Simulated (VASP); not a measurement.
# BaZn (Pm-3m) in VASP: a series of runs

Runs on BaZn. Level: PBEsol. Tasks: vibrations by perturbation theory.

Everything below comes from runs of VASP 6.6.1. Logs are shortened: lines on timing, memory, paths and dates and some standing lists are left out, and cuts for length are marked.

## Step 1: The cell of the first run

It takes space group Pm-3m (No. 221, cubic). The conventional cell has a = 3.993 Å, b = 3.993 Å, c = 3.993 Å, α = 90.00°, β = 90.00°, γ = 90.00°. Ba (site symmetry m-3m) has 8 Zn at 3.46 Å and 6 Ba at 3.99 Å within 4.5 Å. Within 4.5 Å of Zn (site symmetry m-3m) lie 8 Ba at 3.46 Å and 6 Zn at 3.99 Å.

## Step 2: Vibrations by perturbation theory, PBEsol

The input, INCAR:

```
PREC = Accurate
ENCUT = 520
EDIFF = 1E-8
ISMEAR = -1
SIGMA = 0.1
LREAL = F
LASPH = T
NELM = 100
ALGO = Normal
ISIF = 2
LWAVE = F
LCHARG = F
GGA = PS
NBANDS = 18
IBRION = 8
NSW = 1
```

The input, KPOINTS:

```
Automatic mesh
0
Gamma
  10 10 10
```

The input, POSCAR:

```
BaZn
1.0
    3.9932594844      0.0000000000      0.0000000000
    0.0000000000      3.9932594844      0.0000000000
    0.0000000000      0.0000000000      3.9932594844
Ba Zn
1 1
Direct
    0.0000000000      0.0000000000      0.0000000000
    0.5000000000      0.5000000000      0.5000000000
```

Potentials or basis: VASP PAW PBE potentials, release 64 (Ba_sv, Zn).

On the command line:

```console
$ cat potpaw_PBE.64/Ba_sv/POTCAR potpaw_PBE.64/Zn/POTCAR > POTCAR
$ mpirun -np 1 vasp_std > vasp.out
```

OUTCAR:

```text
PREC = Accurate
   ENCUT = 520
   EDIFF = 1E-8
   ISMEAR = -1
   LREAL = F
   LASPH = T
   NELM = 100
   ISIF = 2
   GGA = PS
   IBRION = 8
   NSW = 1

 ion  position               nearest neighbor table
   1  0.000  0.000  0.000-   2 3.46   2 3.46   2 3.46   2 3.46   2 3.46   2 3.46   2 3.46   2 3.46

   2  0.500  0.500  0.500-   1 3.46   1 3.46   1 3.46   1 3.46   1 3.46   1 3.46   1 3.46   1 3.46

  LATTYP: Found a simple cubic cell.
 ALAT       =     3.9932594844

  Lattice vectors:

 A1 = (   3.9932594844,   0.0000000000,   0.0000000000)
 A2 = (   0.0000000000,   3.9932594844,   0.0000000000)
 A3 = (   0.0000000000,   0.0000000000,   3.9932594844)

Analysis of symmetry for initial positions (statically):
=====================================================================
 Subroutine PRICEL returns:
 Original cell was already a primitive cell.

 Routine SETGRP: Setting up the symmetry group for a
 simple cubic supercell.

 Subroutine GETGRP returns: Found 48 space group operations
 (whereof 48 operations were pure point group operations)
 out of a pool of 48 trial point group operations.

The static configuration has the point symmetry O_h .

Analysis of symmetry for dynamics (positions and initial velocities):
=====================================================================
 Subroutine PRICEL returns:
 Original cell was already a primitive cell.

 Routine SETGRP: Setting up the symmetry group for a
 simple cubic supercell.

 Subroutine GETGRP returns: Found 48 space group operations
 (whereof 48 operations were pure point group operations)
 out of a pool of 48 trial point group operations.

The dynamic configuration has the point symmetry O_h .

 Subroutine INISYM returns: Found 48 space group operations
 (whereof 48 operations are pure point group operations),
 and found     1 'primitive' translations

----------------------------------------------------------------------------------------

                                     Primitive cell

  volume of cell :      63.6770

  direct lattice vectors                    reciprocal lattice vectors
     3.993259484  0.000000000  0.000000000     0.250421993  0.000000000  0.000000000
     0.000000000  3.993259484  0.000000000     0.000000000  0.250421993  0.000000000
     0.000000000  0.000000000  3.993259484     0.000000000  0.000000000  0.250421993

  length of vectors
     3.993259484  3.993259484  3.993259484     0.250421993  0.250421993  0.250421993

  position of ions in fractional coordinates (direct lattice)
     0.000000000  0.000000000  0.000000000
     0.500000000  0.500000000  0.500000000

  ion indices of the primitive-cell ions
   primitive index   ion index
                 1           1
                 2           2

----------------------------------------------------------------------------------------

 KPOINTS: Automatic mesh

Automatic generation of k-mesh.
 Grid dimensions read from file:
 generate k-points for:   10   10   10

 Generating k-lattice:

  Cartesian coordinates                     Fractional coordinates (reciprocal lattice)
     0.025042199  0.000000000  0.000000000     0.100000000  0.000000000  0.000000000
     0.000000000  0.025042199  0.000000000     0.000000000  0.100000000  0.000000000
     0.000000000  0.000000000  0.025042199     0.000000000  0.000000000  0.100000000

  Length of vectors
     0.025042199  0.025042199  0.025042199

  Shift w.r.t. Gamma in fractional coordinates (k-lattice)
     0.000000000  0.000000000  0.000000000

 Subroutine IBZKPT returns following result:
 ===========================================

 Found     56 irreducible k-points:

 Following reciprocal coordinates:
            Coordinates               Weight
  0.000000  0.000000  0.000000      1.000000
  0.100000  0.000000  0.000000      6.000000
  0.200000  0.000000  0.000000      6.000000
  0.300000  0.000000  0.000000      6.000000
  0.400000  0.000000  0.000000      6.000000
  0.500000  0.000000  0.000000      3.000000
[... 16 lines left out ...]
  0.200000  0.100000  0.100000     24.000000
  0.300000  0.100000  0.100000     24.000000
 [... further k-points ...]
   k-points           NKPTS =     56   k-points in BZ     NKDIM =     56   number of bands    NBANDS=     18
   number of dos      NEDOS =    301   number of ions     NIONS =      2
   total plane-waves  NPLWV =  27000
   dimension x,y,z NGX =    30 NGY =   30 NGZ =   30
   dimension x,y,z NGXF=    60 NGYF=   60 NGZF=   60
   ions per type =               1   1
   NGX,Y,Z   is equivalent  to a cutoff of  12.49, 12.49, 12.49 a.u.
   NGXF,Y,Z  is equivalent  to a cutoff of  24.98, 24.98, 24.98 a.u.
 SYSTEM =  unknown system
   PREC   = accura    normal or accurate (medium, high low for compatibility)
   ISTART =      0    job   : 0-new  1-cont  2-samecut
   ICHARG =      2    charge: 1-file 2-atom 10-const
   ISPIN  =      1    spin polarized calculation?
   LNONCOLLINEAR =      F non collinear calculations
   LSORBIT =      F    spin-orbit coupling
   LASPH  =      T    aspherical Exc in radial PAW
   ENCUT  =  520.0 eV  38.22 Ry    6.18 a.u.   7.42  7.42  7.42*2*pi/ulx,y,z
   NELM   =    100;   NELMIN=  2; NELMDL= -5     # of ELM steps
   EDIFF  = 0.1E-07   stopping-criterion for ELM
   LREAL  =      F    real-space projection
   EDIFFG = 0.1E-06   stopping-criterion for IOM
   NSW    =      1    number of steps for IOM
   IBRION =      8    ionic relax: 0-MD 1-quasi-New 2-CG
   NFREE  =      0    steps in history (QN), initial steepest desc. (CG)
   ISIF   =      2    stress and relaxation
   ISYM   =      2    0-nonsym 1-usesym 2-fastsym
   POTIM  = 0.5000    time-step for ionic-motion
   TEBEG  =    0.0;   TEEND  =   0.0 temperature during run
   PSTRESS=    0.0 pullay stress
   NELECT =      22.0000    total number of electrons
   NUPDOWN=      -1.0000    fix difference up-down
   EMIN   =  10.00;   EMAX   =-10.00  energy-range for DOS
   EFERMI =   0.00;   METHOD = LEGACY
   ISMEAR =    -1;   SIGMA  =   0.10  broadening in eV -4-tet -1-fermi 0-gaus
   EFERMI_NEDOS =   21; number of points for ismear=-14 and -15
   IALGO  =     38    algorithm
   IMIX   =      4    mixing-type and parameters
     AMIX     =   0.40;   BMIX     =  1.00
     AMIX_MAG =   1.60;   BMIX_MAG =  1.00
  volume/ion in A,a.u.               =      31.84       214.86
  Fermi-wavevector in a.u.,A,eV,Ry     =   1.148739  2.170803 17.954279  1.319602
  Thomas-Fermi vector in A             =   2.285413
   LORBIT       =      0    0 simple, 1 ext, 2 COOP (PROOUT), +10 PAW based schemes
   GGA     = PS    functional components
   LHFCALC =     F    Hartree Fock is set to
   AEXX    =    0.0000 exact exchange contribution
   IVDW    =     0    specifies the selected vdW correction
   LEPSILON=     F    determine dielectric tensor
   LRPA    =     F    only Hartree local field effects (RPA)
 non-spin polarized calculation
  energy-cutoff  :      520.00
  volume of cell :       63.68
 maximum number of plane-waves:      1743
 NGX is ok and might be reduce to    30
   NGX = 15   NGY = 15   NGZ = 15

--------------------------------------- Ionic step        1  -------------------------------------------

 number of electron      22.0000037 magnetization

 Free energy of the ion-electron system (eV)
  ---------------------------------------------------
  ext. energy  EPLUGINS =         0.00000000
  ---------------------------------------------------
  free energy    TOTEN  =        -3.99236701 eV

  energy without entropy =       -3.94206582  energy(sigma->0) =       -3.96721641

 E-fermi :   2.2758     XC(G=0):  -9.2703

 val. band max:        2.2476632847   @ k =   0.4000   0.4000   0.2000
 cond. band min:       2.3091812692   @ k =   0.5000   0.4000   0.4000
 fundamental gap:      0.0615179845
 Fermi energy:         2.2758332386

 k-point     1 :       0.0000    0.0000    0.0000
  band No.  band energies     occupation
      1     -25.8599      2.00000
      2     -10.7832      2.00000
      3     -10.7832      2.00000
      4     -10.7832      2.00000
      5      -4.7405      2.00000
      6      -4.7405      2.00000
[... 481 lines left out ...]
      5      -4.7134      2.00000
      6      -4.6739      2.00000
[... 10 lines left out ...]
     17       9.1300      0.00000
     18       9.8332      0.00000

 [... further k-points ...]

------------------------ aborting loop because EDIFF is reached ----------------------------------------

  FORCE on cell =-STRESS in cart. coord.  units (eV):
  Direction    XX          YY          ZZ          XY          YZ          ZX
  --------------------------------------------------------------------------------------
  -------------------------------------------------------------------------------------
  Total        0.1577726      0.1577726      0.1577726     -0.0000000     -0.0000000     -0.0000000
  in kB        3.9697170      3.9697170      3.9697170     -0.0000000     -0.0000000     -0.0000000
  external PRESSURE =       3.9697170 kB  Pullay stress =       0.0000000 kB

 VOLUME and BASIS-vectors are now :
 -----------------------------------------------------------------------------
  energy-cutoff  :      520.00
  volume of cell :       63.68
      direct lattice vectors                 reciprocal lattice vectors
     3.993259484  0.000000000  0.000000000     0.250421993  0.000000000  0.000000000
     0.000000000  3.993259484  0.000000000     0.000000000  0.250421993  0.000000000
     0.000000000  0.000000000  3.993259484     0.000000000  0.000000000  0.250421993

 POSITION                                       TOTAL-FORCE (eV/Angst)
 -----------------------------------------------------------------------------------
      0.00000      0.00000      0.00000         0.000000      0.000000      0.000000
      1.99663      1.99663      1.99663         0.000000      0.000000      0.000000
 -----------------------------------------------------------------------------------
    total drift:                                0.000000      0.000000      0.000000

  FREE ENERGIE OF THE ION-ELECTRON SYSTEM (eV)
  ---------------------------------------------------
  free  energy   TOTEN  =        -3.9923670096 eV

  energy  without entropy=       -3.9420658166  energy(sigma->0) =       -3.96721641

[... ionic steps 2 to 3 ...]

--------------------------------------- Ionic step        4  -------------------------------------------

------------------------ aborting loop because EDIFF is reached ----------------------------------------

[... ionic steps 5 to 6 ...]

--------------------------------------- Ionic step        7  -------------------------------------------

 Free energy of the ion-electron system (eV)
  ---------------------------------------------------
  ---------------------------------------------------
  free energy    TOTEN  =        -0.21084365 eV

  energy without entropy =       -0.21084365

------------------------ aborting loop because EDIFF is reached ----------------------------------------

 INTERNAL STRAIN TENSOR  FOR ION    2  DIRECTION 1   (eV/Angst):
 -----------------------------------------------------------------------------
     0.00952 -0.00000  0.00000
    -0.00000 -0.00049 -0.00000
     0.00000 -0.00000 -0.00049

 INTERNAL STRAIN TENSOR FOR ION    2 for displacements in x,y,z  (eV/Angst):
          X           Y           Z          XY          YZ          ZX
  --------------------------------------------------------------------------------
  x     0.00000     0.00000     0.00000     0.00000     0.00000     0.00000
  y     0.00000     0.00000     0.00000     0.00000     0.00000     0.00000
  z     0.00000     0.00000     0.00000     0.00000     0.00000     0.00000

 SECOND DERIVATIVES (NOT SYMMETRIZED)
 ------------------------------------
               1X          1Y          1Z          2X          2Y          2Z
  1X    -1.854848    0.000000    0.000000    1.854848   -0.000000   -0.000000
  1Y     0.000000   -1.854848    0.000000   -0.000000    1.854848   -0.000000
  1Z    -0.000000    0.000000   -1.854848    0.000000   -0.000000    1.854848
  2X     1.959740    0.000000    0.000000   -1.959740   -0.000000    0.000000
  2Y     0.000000    1.959740   -0.000000   -0.000000   -1.959740    0.000000
  2Z     0.000000    0.000000    1.959740   -0.000000   -0.000000   -1.959740

 Eigenvectors and eigenvalues of the dynamical matrix
 ----------------------------------------------------

   1 f  =    3.259979 THz    20.483051 2PiTHz  108.741190 cm-1    13.482183 meV
             X         Y         Z           dx          dy          dz
      0.000000  0.000000  0.000000    -0.557430   -0.000000   -0.000000
      1.996630  1.996630  1.996630     0.830224    0.000000   -0.000000
[... 21 lines left out ...]
   6 f/i=    0.041492 THz     0.260701 2PiTHz    1.384018 cm-1     0.171596 meV
             X         Y         Z           dx          dy          dz
      0.000000  0.000000  0.000000     0.002824    0.665312    0.496613
      1.996630  1.996630  1.996630     0.001896    0.446704    0.333436

--------------------------------------------------------------------------------------------------------

 ELASTIC MODULI CONTR FROM IONIC RELAXATION (kBar)
 Direction    XX          YY          ZZ          XY          YZ          ZX
 --------------------------------------------------------------------------------
 XX           0.0000      0.0000      0.0000      0.0000      0.0000      0.0000
 YY           0.0000      0.0000      0.0000      0.0000      0.0000      0.0000
 ZZ           0.0000      0.0000      0.0000      0.0000      0.0000      0.0000
 XY           0.0000      0.0000      0.0000      0.0000      0.0000      0.0000
 YZ           0.0000      0.0000      0.0000      0.0000      0.0000      0.0000
 ZX           0.0000      0.0000      0.0000      0.0000      0.0000      0.0000
 --------------------------------------------------------------------------------
```

It took 6.3 min on 1 thread of Oxide Virtual Turin-like, shared host; peak memory 0.43 GiB.

Results:

```yaml
Highest_phonon_frequency_at_Γ: 109 cm⁻¹
```

Phonon frequencies in cm⁻¹ (negative: imaginary):
```
              q point           frequencies
(0.000, 0.000, 0.000)  -1 -1 -1 109 109 109
```

Caveat: the PAW data sets were made with another functional, which shifts forces and pressure a little; spin-orbit coupling is left out, which moves the levels of the heavy elements.

[end of part 1 of 2]
